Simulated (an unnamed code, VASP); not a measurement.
# GaS in two plane-wave programs, part 2 of 2

Aim: how closely do two programs agree when they are given the same cell, functional and k mesh? Of the first pair: The structure shown is the start of the unnamed-code relaxation below; VASP solves that cell, so the two are compared at the walk's first step.

VASP 6.6.1 and the unnamed code.

So far: The structure; the unnamed code: relaxation, PBE; VASP: single point, PBE, start cell, pair 1.

**3. VASP: single point, PBE, start cell, pair 1 (continued)**

Level of this step: PBE; plane waves and PAW (Ga_d, S) (VASP).

Numbers of over 12 decimals in the logs are rounded to 6 here.

OUTCAR, selected parts (step 3):

```text
ion  position               nearest neighbor table
   1  0.667  0.000  0.283-   2 2.19   3 2.35   3 2.35   3 2.35
   2  0.667  0.000  0.350-   1 2.19   4 2.35   4 2.35   4 2.35
   3  0.000  0.000  0.248-   1 2.35   1 2.35   1 2.35
   4  0.000  0.000  0.385-   2 2.35   2 2.35   2 2.35

  LATTYP: Found a hexagonal cell.
 ALAT       =     3.5332520087
 C/A-ratio  =     9.2884894481

 Subroutine GETGRP returns: Found 12 space group operations
 (whereof  6 operations were pure point group operations)

The static configuration has the point symmetry C_3v.
 The point group associated with its full space group is D_3h.

 Found     27 irreducible k-points:

   k-points           NKPTS =     27   k-points in BZ     NKDIM =     27   number of bands    NBANDS=     25

   dimension x,y,z NGX =    40 NGY =   24 NGZ =  216
   dimension x,y,z NGXF=    80 NGYF=   48 NGZF=  432

   ENCUT  =  400.0 eV  29.40 Ry    5.42 a.u.   9.98  5.76 53.52*2*pi/ulx,y,z

   NELECT =      38.0000    total number of electrons

 k-points in reciprocal lattice and weights: Automatic mesh
   0.00000000  0.00000000  0.00000000       0.004
   0.06666667  0.00000000  0.00000000       0.027
   0.13333333 -0.00000000  0.00000000       0.027
   0.20000000  0.00000000  0.00000000       0.027
   0.26666667 -0.00000000  0.00000000       0.027
   0.33333333 -0.00000000  0.00000000       0.027
   0.40000000 -0.00000000  0.00000000       0.027
   0.46666667 -0.00000000  0.00000000       0.027
   0.00000000  0.06666667  0.00000000       0.027
[...]
-0.13333333  0.26666667  0.00000000       0.053
   0.00000000  0.33333333  0.00000000       0.009

 dipolmoment           0.000000      0.000000      0.000000 electrons x Angstroem

 average (electrostatic) potential at core
       1 -73.6683       2 -73.6684       3 -94.7578       4 -94.7578

 E-fermi :  -2.9286

 k-point     1 :       0.0000    0.0000    0.0000
  band No.  band energies     occupation
    ...
     15      -4.5837      2.00000
     16      -4.5837      2.00000
     17      -4.4394      2.00000
     18      -4.4394      2.00000
     19      -4.2906      2.00000
     20      -0.8695      0.00000
     21       0.1258      0.00000
     22       1.3253      0.00000
     23       1.3253      0.00000
     24       1.8909      0.00000
    ...

 k-point     2 :       0.0667    0.0000    0.0000
  band No.  band energies     occupation
    ...
     15      -4.9543      2.00000
     16      -4.7767      2.00000
     17      -4.6634      2.00000
     18      -4.5059      2.00000
     19      -4.2327      2.00000
     20      -0.5938      0.00000
     21       0.3887      0.00000
     22       1.0647      0.00000
     23       1.3997      0.00000
     24       1.9442      0.00000
    ...

 k-point     3 :       0.1333   -0.0000    0.0000
  band No.  band energies     occupation
    ...
     15      -5.7264      2.00000
     16      -5.4941      2.00000
     17      -4.8742      2.00000
     18      -4.6839      2.00000
     19      -4.1996      2.00000
     20      -0.0969      0.00000
     21       0.2067      0.00000
     22       1.2802      0.00000
     23       1.5674      0.00000
     24       2.0337      0.00000
    ...

  Total        1.4783369      1.4783369      5.8453739     -0.0000000      0.0000000      0.0000000
  in kB        6.6755096      6.6755096     26.3951002     -0.0000000      0.0000000      0.0000000
  external PRESSURE =      13.2487065 kB  Pullay stress =       0.0000000 kB

  energy-cutoff  :      400.00
  volume of cell :      354.81
      direct lattice vectors                 reciprocal lattice vectors
     6.119772000  0.000000000  0.000000000     0.163404780 -0.283025383  0.000000000
     3.059886000  1.766626000  0.000000000     0.000000000  0.566050766  0.000000000
     0.000000000  0.000000000 32.818574000     0.000000000  0.000000000  0.030470550

 POSITION                                       TOTAL-FORCE (eV/Angst)
 -----------------------------------------------------------------------------------
      4.07985      0.00000      9.29059         0.000000     -0.000000     -3.060919
      4.07985      0.00000     11.48511         0.000000     -0.000000      3.060919
      0.00000      0.00000      8.13321        -0.000000      0.000000      0.167379
      0.00000      0.00000     12.64249        -0.000000      0.000000     -0.167379
 -----------------------------------------------------------------------------------
    total drift:                                0.000064     -0.000013     -0.000643

  FREE ENERGIE OF THE ION-ELECTRON SYSTEM (eV)
  ---------------------------------------------------
  free  energy   TOTEN  =       -16.2678671599 eV

  energy  without entropy=      -16.2678671599  energy(sigma->0) =      -16.26786716

 vacuum level on the upper side and lower side of the slab         2.289         2.289

 total charge
# of ion       s       p       d       tot
------------------------------------------
    1        0.899   0.845  10.023  11.767
    2        0.899   0.845  10.023  11.767
    3        1.351   2.369   0.000   3.720
    4        1.351   2.369   0.000   3.720
--------------------------------------------------
tot          4.499   6.428  20.047  30.974

[... 3 further parts left out ...]
```

**4. Side by side**

Known differences besides the potentials themselves: the unnamed code cuts the interaction across the vacuum, VASP repeats the sheet with a dipole correction (LDIPOL); the cutoff is 420 eV in the unnamed code and 400 eV in VASP. Total energies have different zeros and are not compared.

Forces (eV/Å; atoms numbered as in POSCAR):

```tsv
atom	unnamed code x, y, z	VASP x, y, z
Ga1	0.000, 0.000, -3.049	0.000, 0.000, -3.061
Ga2	0.000, 0.000, 3.049	0.000, 0.000, 3.061
S3	0.000, 0.000, 0.168	0.000, 0.000, 0.167
S4	0.000, 0.000, -0.168	0.000, 0.000, -0.167
```

The forces differ by 5.0 meV/Å r.m.s., which is 0.4 % of the r.m.s. force of 1.251 eV/Å (both taken over all components). Where the cell holds vacuum, a pressure given here is an average over it and none of the material.

**5. The unnamed code: relaxation, PBE**

This run makes the geometry at which the two programs are then compared.

The structure compared here is the end of the unnamed-code relaxation.

This is the run of step 2 again, met here at its other cell.

**6. VASP: single point, PBE, relaxed cell, pair 2**

The same cell, functional, mesh and smearing now go to VASP, with its own data sets.

The input, INCAR:

```
SYSTEM = GaS
PREC = Accurate
ENCUT = 400
EDIFF = 1E-06
NELM = 120
ISMEAR = -1
SIGMA = 0.05
LREAL = .FALSE.
ALGO = Normal
GGA = PE
NBANDS = 25
LORBIT = 11
LWAVE = .FALSE.
LCHARG = .FALSE.
ISIF = 2
LDIPOL = .TRUE.
IDIPOL = 3
DIPOL = 0.5 0.5 0.317
LVHAR = .TRUE.
LASPH = .TRUE.
GGA_COMPAT = .FALSE.
EFERMI = MIDGAP
NELMDL = -8
KPAR = 2
```

The input, POSCAR:

```
GaS
1.0
    6.2854612268     -0.0000000089      0.0000000000
    3.1427306160      1.8144563612      0.0000000000
    0.0000000000      0.0000000000     32.8185743057
Ga S
2 2
Direct
    0.6666666667      0.0000000000      0.2788735463
    0.6666666667      0.0000000000      0.3541734535
    0.0000000000      0.0000000000      0.2458615987
    0.0000000000      0.0000000000      0.3871854011
```

The input, KPOINTS:

```
Automatic mesh
0
Gamma
15 15 1
0 0 0
```

Potentials, in the order of the species: Ga_d and S (PBE family, release 64).

Started as:

```bash
$ mpirun -np 2 vasp_std
```

Log:

```text
[... set-up lines as in an earlier step ...]
 entering main loop
       N       E                     dE             d eps       ncg     rms          rms(c)
DAV:   1     0.234781494649E+03    0.23478E+03   -0.14734E+04  1582   0.109E+03
DAV:   2     0.137448435809E+02   -0.22104E+03   -0.21748E+03  1717   0.255E+02
DAV:   3    -0.160225638140E+02   -0.29767E+02   -0.29559E+02  1871   0.979E+01
DAV:   4    -0.171467731986E+02   -0.11242E+01   -0.11220E+01  2026   0.212E+01
[...]
DAV:  22    -0.166592463991E+02   -0.57827E-05   -0.97237E-08  1140   0.421E-03    0.407E-04
DAV:  23    -0.166592508358E+02   -0.44367E-05   -0.22337E-07  1158   0.344E-03    0.145E-04
DAV:  24    -0.166592515035E+02   -0.66771E-06   -0.22355E-08  1092   0.111E-03
   1 F= -.16659252E+02 E0= -.16659252E+02  d E =-.191094E-10
```

Parts of OUTCAR (step 6):

```text
  Total       -0.1183244     -0.1183244     -0.0842071     -0.0000000      0.0000000      0.0000000
  in kB       -0.5065024     -0.5065024     -0.3604592     -0.0000000      0.0000000      0.0000000
  external PRESSURE =      -0.4578214 kB  Pullay stress =       0.0000000 kB

 POSITION                                       TOTAL-FORCE (eV/Angst)
 -----------------------------------------------------------------------------------
      4.19031     -0.00000      9.15223        -0.000000     -0.000000      0.007363
      4.19031     -0.00000     11.62347        -0.000000      0.000000     -0.007363
      0.00000      0.00000      8.06883         0.000000      0.000000     -0.011202
      0.00000      0.00000     12.70687         0.000000      0.000000      0.011202
 -----------------------------------------------------------------------------------
    total drift:                               -0.000044      0.000005     -0.000191

  FREE ENERGIE OF THE ION-ELECTRON SYSTEM (eV)
  ---------------------------------------------------
  free  energy   TOTEN  =       -16.6592515035 eV

  energy  without entropy=      -16.6592515035  energy(sigma->0) =      -16.65925150

[... 1 part as in an earlier step ...]

[... 2 further parts left out ...]
[key lines of the parts left out:]
E-fermi :  -2.8378
```

**7. Differences**

Compared:

```tsv
quantity	unnamed code	VASP	difference
gap on the k mesh (eV)	2.369	2.379	-0.010
```

The largest component of a force difference here is 11 meV/Å. A gap on the mesh is an upper bound, since the band edges may lie between its points. Where the cell holds vacuum, a pressure given here is an average over it and none of the material.

**8. What came out**

* r.m.s. force difference (single point, PBE, start cell, pair 1): 0.40 % of the r.m.s. force
* difference in gap on the k mesh (single point, PBE, relaxed cell, pair 2): -0.010 eV

In words: The r.m.s. force difference is 0.40 % of the r.m.s. force (single point, PBE, start cell, pair 1), within the 3 % picked in this series as the mark of a large difference. How closely two codes agree says nothing of how well the functional describes the real material.

[Lines on the potential files, build, host, timing and source positions are cut from VASP's logs without a mark.]

[Logs are printed without paths, hosts, clocks, repeated set-up lines and the standing remarks that a program may print on its own settings, such as how far it seeks lower states.]

[Hosts, paths, dates, database ids (printed as entryN), source tags and the programs' standing remarks are cut or masked in the printed files.]

[VASP runs that did not converge can be left out without a line of their own.]
